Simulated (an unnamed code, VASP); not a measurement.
## Cross-check of BaCo2As2 between VASP and the unnamed code

One calculation is typed for both programs; each brings its own data sets and cutoff. How far apart do they land? The cell comes out of the VASP series on this material, whose earlier steps may have relaxed, scaled or displaced it; both programs get it as it stands.

Method: plane waves, with VASP 6.6.1 beside it; relaxation of cell and atoms at PBEsol and relaxation of cell and atoms at LDA, in the unnamed code.

**1. The structure**

The structure is tetragonal, space group I4/mmm (No. 139). The conventional cell has a = 3.894 Å, b = 3.894 Å, c = 12.535 Å, α = 90.00°, β = 90.00°, γ = 90.00°. Nearest to Ba lie 8 As at 3.35 Å and 8 Co at 3.69 Å. Nearest to As lie 4 Co at 2.30 Å and 4 Ba at 3.35 Å. Co has 4 As at 2.30 Å and 4 Co at 2.75 Å and 4 Ba at 3.69 Å nearest. Farther neighbours are not listed.

Coordinates:

```cif
data_structure
_symmetry_space_group_name_H-M 'P 1'
_symmetry_Int_Tables_number 1
_cell_length_a 6.8455
_cell_length_b 6.8455
_cell_length_c 6.8455
_cell_angle_alpha 146.949
_cell_angle_beta 146.949
_cell_angle_gamma 47.439
_cell_volume 95.05
loop_
_atom_site_label
_atom_site_type_symbol
_atom_site_fract_x
_atom_site_fract_y
_atom_site_fract_z
_atom_site_occupancy
Ba1 Ba 0.00000 0.00000 0.00000 1
As2 As 0.34749 0.34749 0.00000 1
As3 As 0.65251 0.65251 0.00000 1
Co4 Co 0.25000 0.75000 0.50000 1
Co5 Co 0.75000 0.25000 0.50000 1
```

**2. VASP: relaxation of cell and atoms, PBEsol**

The relaxed volume is the usual yardstick between codes: its relative difference is about their pressure difference at one cell divided by the bulk modulus.

Lines of VASP's logs that name or quote its potential files are left out.

Contents of INCAR:

```
SYSTEM = BaCo2As2
PREC = Accurate
ENCUT = 450
EDIFF = 1E-06
NELM = 100
ISMEAR = 1
SIGMA = 0.15
LREAL = .FALSE.
ALGO = Normal
GGA = PS
NBANDS = 30
ISPIN = 2
MAGMOM = 0 0 0 2 2
LASPH = .TRUE.
LMAXMIX = 4
LORBIT = 11
LWAVE = .FALSE.
LCHARG = .FALSE.
KPAR = 8
IBRION = 2
NSW = 50
ISIF = 3
EDIFFG = -0.006
```

Contents of POSCAR:

```
BaCo2As2
1.0
   -1.9471605976      1.9471605976      6.2672517017
    1.9471605976     -1.9471605976      6.2672517017
    1.9471605976      1.9471605976     -6.2672517017
Ba As Co
1 2 2
Direct
    0.0000000000      0.0000000000      0.0000000000
    0.3474857528      0.3474857528      0.0000000000
    0.6525142472      0.6525142472      0.0000000000
    0.2500000000      0.7500000000      0.5000000000
    0.7500000000      0.2500000000      0.5000000000
```

Contents of KPOINTS:

```
Automatic mesh
0
Gamma
10 10 10
0 0 0
```

Potentials, in the order of the species: Ba_sv, As and Co (PBE family, release 64).

The run is started by

```bash
$ mpirun -np 8 vasp_std
```

Numbers of over 12 decimals in the logs are rounded to 6 here.

Log:

```text
[banner, memory and clock lines left out]
running    8 mpi-ranks, on    1 nodes
 distrk:  each k-point on    1 cores,    8 groups
 distr:  one band on    1 cores,    1 groups

 POSCAR found type information on POSCAR BaAsCo
 POSCAR found :  3 types and       5 ions
|                                                                             |
|           W    W    AA    RRRRR   N    N  II  N    N   GGGG   !!!           |
|           W    W   A  A   R    R  NN   N  II  NN   N  G    G  !!!           |
|           W    W  A    A  R    R  N N  N  II  N N  N  G       !!!           |
|           W WW W  AAAAAA  RRRRR   N  N N  II  N  N N  G  GGG   !            |
|           WW  WW  A    A  R   R   N   NN  II  N   NN  G    G                |
|           W    W  A    A  R    R  N    N  II  N    N   GGGG   !!!           |
|                                                                             |
|     For optimal performance we recommend to set                             |
|       NCORE = 2 up to number-of-cores-per-socket                            |
|     NCORE specifies how many cores store one orbital (NPAR=cpu/NCORE).      |
|     This setting can greatly improve the performance of VASP for DFT.       |
|     The default, NCORE=1 might be grossly inefficient on modern             |
|     multi-core architectures or massively parallel machines. Do your        |
|     Unfortunately you need to use the default for GW and RPA                |
|     calculations (for HF NCORE is supported but not extensively tested      |
|     yet).                                                                   |
|                                                                             |

|                                                                             |
|               ----> ADVICE to this user running VASP <----                  |
|                                                                             |
|     You enforced a specific xc type in the INCAR file but a different       |
|     [... a line on the potential file left out ...]
|     I HOPE YOU KNOW WHAT YOU ARE DOING!                                     |
|                                                                             |

 LDA part: xc-table for (Slater+PW92), standard interpolation
 POSCAR, INCAR and KPOINTS ok, starting setup
 FFT: planning ... GRIDC
 FFT: planning ... GRID_SOFT
 FFT: planning ... GRID
 WAVECAR not read
 entering main loop
       N       E                     dE             d eps       ncg     rms          rms(c)
DAV:   1     0.259392112066E+03    0.25939E+03   -0.14822E+04 12240   0.114E+03
DAV:   2    -0.121049822146E+02   -0.27150E+03   -0.25622E+03 12622   0.278E+02
DAV:   3    -0.336801328188E+02   -0.21575E+02   -0.20894E+02 15104   0.911E+01
DAV:   4    -0.344026046009E+02   -0.72247E+00   -0.71717E+00 16990   0.155E+01
DAV:   5    -0.344223671345E+02   -0.19763E-01   -0.19749E-01 15932   0.237E+00    0.212E+01
DAV:   6    -0.506093054794E+02   -0.16187E+02   -0.95689E+01 15346   0.127E+02    0.408E+01
DAV:   7    -0.313136367872E+02    0.19296E+02   -0.35874E+01 15336   0.898E+01    0.673E+00
DAV:   8    -0.310743161704E+02    0.23932E+00   -0.52428E+00 19022   0.184E+01    0.339E+00
DAV:   9    -0.310604691507E+02    0.13847E-01   -0.51117E-01 17146   0.586E+00    0.115E+00
DAV:  10    -0.310626226810E+02   -0.21535E-02   -0.51721E-02 15622   0.123E+00    0.564E-01
DAV:  11    -0.310619572298E+02    0.66545E-03   -0.43435E-03 16082   0.494E-01    0.369E-01
DAV:  12    -0.310618605155E+02    0.96714E-04   -0.11288E-03 14672   0.212E-01    0.184E-01
DAV:  13    -0.310618717764E+02   -0.11261E-04   -0.31001E-04 17422   0.158E-01    0.659E-02
DAV:  14    -0.310618779550E+02   -0.61785E-05   -0.44544E-05 16376   0.455E-02    0.311E-02
DAV:  15    -0.310618780690E+02   -0.11407E-06   -0.56014E-06 15618   0.147E-02
   1 F= -.31061878E+02 E0= -.31061948E+02  d E =-.310619E+02  mag=     0.8059
[... from here on, the cycles between the ionic steps are left out ...]
   2 F= -.31061725E+02 E0= -.31061784E+02  d E =0.152850E-03  mag=     0.8069
   3 F= -.31061853E+02 E0= -.31061917E+02  d E =0.255668E-04  mag=     0.8053
   4 F= -.31061870E+02 E0= -.31061936E+02  d E =0.842173E-05  mag=     0.8047
   5 F= -.31061874E+02 E0= -.31061941E+02  d E =0.395700E-05  mag=     0.8045
   6 F= -.31061876E+02 E0= -.31061944E+02  d E =0.218848E-05  mag=     0.8045
   7 F= -.31061877E+02 E0= -.31061945E+02  d E =0.154562E-05  mag=     0.8044
   8 F= -.31061878E+02 E0= -.31061950E+02  d E =0.749105E-08  mag=     0.8044
   9 F= -.31061877E+02 E0= -.31061944E+02  d E =0.100174E-05  mag=     0.8044
  10 F= -.31061877E+02 E0= -.31061947E+02  d E =0.109294E-05  mag=     0.8044
  11 F= -.31061877E+02 E0= -.31061945E+02  d E =0.128844E-05  mag=     0.8044
 curvature:  -0.00 expect dE=-0.284E-07 dE for cont linesearch -0.230E-07
 ZBRENT: interpolating
 opt :   0.0154  next Energy=   -31.061877 (dE= 0.128E-05)
 bond charge predicted
       N       E                     dE             d eps       ncg     rms          rms(c)
DAV:   1    -0.310618767955E+02   -0.19691E-07   -0.74804E-09  6204   0.108E-03    0.191E-04
DAV:   2    -0.310618768012E+02   -0.57216E-08   -0.80797E-09  6210   0.107E-03
  12 F= -.31061877E+02 E0= -.31061946E+02  d E =0.126781E-05  mag=     0.8044
 curvature:  -0.00 expect dE=-0.516E-08 dE for cont linesearch -0.316E-08
 trial: gam= 0.00000 g(F)=  0.146E-05 g(S)=  0.772E-05 ort =-0.266E-04 (trialstep = 0.803E+00)
 search vector abs. value=  0.918E-05
 reached required accuracy - stopping structural energy minimisation
```

From OUTCAR (step 2):

```text
ion  position               nearest neighbor table
   1  0.000  0.000  0.000-   3 3.35   3 3.35   2 3.35   3 3.35   2 3.35   2 3.35   3 3.35   2 3.35
                             4 3.69   4 3.69   5 3.69   5 3.69   5 3.69   4 3.69   4 3.69   5 3.69
   2  0.347  0.347  0.000-   4 2.30   5 2.30   4 2.30   5 2.30   1 3.35   1 3.35   1 3.35   1 3.35

  LATTYP: Found a body centered tetragonal cell.
 ALAT       =     3.8943211952
 C/A-ratio  =     3.2186619375

 Subroutine GETGRP returns: Found 16 space group operations
 (whereof 16 operations were pure point group operations)

The static configuration has the point symmetry D_4h.

 Found    102 irreducible k-points:

   k-points           NKPTS =    102   k-points in BZ     NKDIM =    102   number of bands    NBANDS=     30

   dimension x,y,z NGX =    48 NGY =   48 NGZ =   48
   dimension x,y,z NGXF=    96 NGYF=   96 NGZF=   96

   ENCUT  =  450.0 eV  33.07 Ry    5.75 a.u.  11.84 11.84 11.84*2*pi/ulx,y,z

   NELECT =      38.0000    total number of electrons

 k-points in reciprocal lattice and weights: Automatic mesh
   0.00000000  0.00000000  0.00000000       0.001
   0.10000000 -0.00000000  0.00000000       0.008
   0.20000000 -0.00000000  0.00000000       0.008
   0.30000000  0.00000000  0.00000000       0.008
   0.40000000 -0.00000000  0.00000000       0.008
   0.50000000 -0.00000000  0.00000000       0.004
   0.10000000  0.10000000  0.00000000       0.008
   0.20000000  0.10000000  0.00000000       0.016
   0.30000000  0.10000000  0.00000000       0.016
[...]
-0.40000000 -0.40000000  0.40000000       0.002
   0.50000000  0.50000000  0.50000000       0.001

 average (electrostatic) potential at core
       1 -33.6903       2 -48.1983       3 -48.1983       4 -81.9937       5 -81.9937

 E-fermi :   6.2144

 spin component 1
 k-point     1 :       0.0000    0.0000    0.0000
  band No.  band energies     occupation
    ...
     15       4.7270      1.00000
     16       5.2062      1.00000
     17       5.4377      1.00000
     18       5.4377      1.00000
     19       5.6146      1.00000
     20       6.2945      0.11185
     21       8.5544     -0.00000
     22       8.5544     -0.00000
     23       8.7632     -0.00000
     24       9.4303      0.00000
    ...

 k-point     2 :       0.1000   -0.0000    0.0000
  band No.  band energies     occupation
    ...
     15       4.7336      1.00000
     16       5.1559      1.00000
     17       5.2714      1.00000
     18       5.3166      1.00000
     19       5.8115      1.00048
     20       6.3456     -0.00666
     21       8.1456     -0.00000
     22       8.3613     -0.00000
     23       8.5784     -0.00000
     24       9.7825      0.00000
    ...

 k-point     3 :       0.2000   -0.0000    0.0000
  band No.  band energies     occupation
    ...
     15       4.8294      1.00000
     16       5.0109      1.00000
     17       5.0336      1.00000
     18       5.1078      1.00000
     19       6.1440      0.85293
     20       6.2408      0.35362
     21       7.9516     -0.00000
     22       7.9809     -0.00000
     23       8.3850     -0.00000
     24       9.6544      0.00000
    ...

 k-point     4 :       0.3000    0.0000    0.0000
  band No.  band energies     occupation
    ...
     15       4.7651      1.00000
     16       4.7828      1.00000
     17       4.8397      1.00000
     18       5.0197      1.00000
     19       6.0490      1.03278
     20       6.5397     -0.00447
     21       7.5918     -0.00000
     22       7.6751     -0.00000
     23       8.6567     -0.00000
     24       9.6691      0.00000
    ...

 k-point     5 :       0.4000   -0.0000    0.0000
  band No.  band energies     occupation
    ...
     15       4.4657      1.00000
     16       4.5639      1.00000
     17       4.7625      1.00000
     18       4.9257      1.00000
     19       6.1925      0.62255
     20       6.7992     -0.00000
     21       7.2824     -0.00000
     22       7.5459     -0.00000
     23       8.4889     -0.00000
     24       9.4758      0.00000
    ...

 k-point     6 :       0.5000   -0.0000    0.0000
  band No.  band energies     occupation
    ...
     14       4.1696      1.00000
     15       4.4085      1.00000
     16       4.4532      1.00000
     17       4.7704      1.00000
     18       4.8207      1.00000
     19       6.4808     -0.01538
     20       6.8212     -0.00000
     21       6.9480     -0.00000
     22       7.6949     -0.00000
     23       8.3273     -0.00000
    ...

  Total       -0.0191815     -0.0191815     -0.0079956      0.0000000      0.0000000      0.0000000
  in kB       -0.3233247     -0.3233247     -0.1347750      0.0000000      0.0000000      0.0000000
  external PRESSURE =      -0.2604748 kB  Pullay stress =       0.0000000 kB

  energy-cutoff  :      450.00
  volume of cell :       95.05
      direct lattice vectors                 reciprocal lattice vectors
    -1.947177561  1.947177561  6.267324108     0.000000000  0.256781924  0.079778864
     1.947177561 -1.947177561  6.267324108     0.256781924  0.000000000  0.079778864
     1.947177561  1.947177561 -6.267324108     0.256781924  0.256781924  0.000000000

 POSITION                                       TOTAL-FORCE (eV/Angst)
 -----------------------------------------------------------------------------------
      0.00000      0.00000      0.00000         0.000000      0.000000      0.000000
      0.00000      0.00000      4.35561         0.000000      0.000000      0.003889
      0.00000      0.00000      8.17903        -0.000000     -0.000000     -0.003889
      1.94718     -0.00000      3.13366         0.000000      0.000000      0.000000
     -0.00000      1.94718      3.13366         0.000000      0.000000      0.000000
 -----------------------------------------------------------------------------------
    total drift:                                0.000000     -0.000000      0.000000

  FREE ENERGIE OF THE ION-ELECTRON SYSTEM (eV)
  ---------------------------------------------------
  free  energy   TOTEN  =       -31.0618768012 eV

  energy  without entropy=      -31.0620835573  energy(sigma->0) =      -31.06194572

 reached required accuracy - stopping structural energy minimisation

 total charge
# of ion       s       p       d       tot
------------------------------------------
    1        2.008   5.575   0.398   7.981
    2        1.213   1.580   0.084   2.878
    3        1.213   1.580   0.084   2.878
    4        0.428   0.500   7.471   8.399
    5        0.428   0.500   7.471   8.399
--------------------------------------------------
tot          5.290   9.735  15.508  30.534

 magnetization (x)
# of ion       s       p       d       tot
------------------------------------------
    1        0.002   0.000   0.014   0.016
    2        0.000  -0.001  -0.001  -0.002
    3        0.000  -0.001  -0.001  -0.002
    4        0.006  -0.001   0.380   0.385
    5        0.006  -0.001   0.380   0.385
--------------------------------------------------
tot          0.014  -0.004   0.771   0.781

[... 6 further parts left out ...]
```

CONTCAR:

```
BaCo2As2
   1.00000000000000
    -1.9471775613200892    1.9471775613200892    6.2673241083200208
     1.9471775613200892   -1.9471775613200892    6.2673241083200208
     1.9471775613200892    1.9471775613200892   -6.2673241083200208
  Ba              As              Co
     1     2     2
Direct
     0.0000000000000000    0.0000000000000000    0.0000000000000000
     0.3474859378410767    0.3474859378410767    0.0000000000000000
     0.6525140621589235    0.6525140621589235    0.0000000000000000
     0.2500000000000000    0.7500000000000000    0.5000000000000000
     0.7500000000000000    0.2500000000000000    0.5000000000000000
```

Harder data sets than Ba_sv exist (the GW ones), and pressures, volumes and forces can shift noticeably with them.

(Part 1 of 3 ends here.)

[Lines on the potential files, build, host, timing and source positions are cut from VASP's logs without a mark.]

[Logs are printed without paths, hosts, clocks, repeated set-up lines and the standing remarks that a program may print on its own settings, such as how far it seeks lower states.]

[Hosts, paths, dates, database ids (printed as entryN), source tags and the programs' standing remarks are cut or masked in the printed files.]
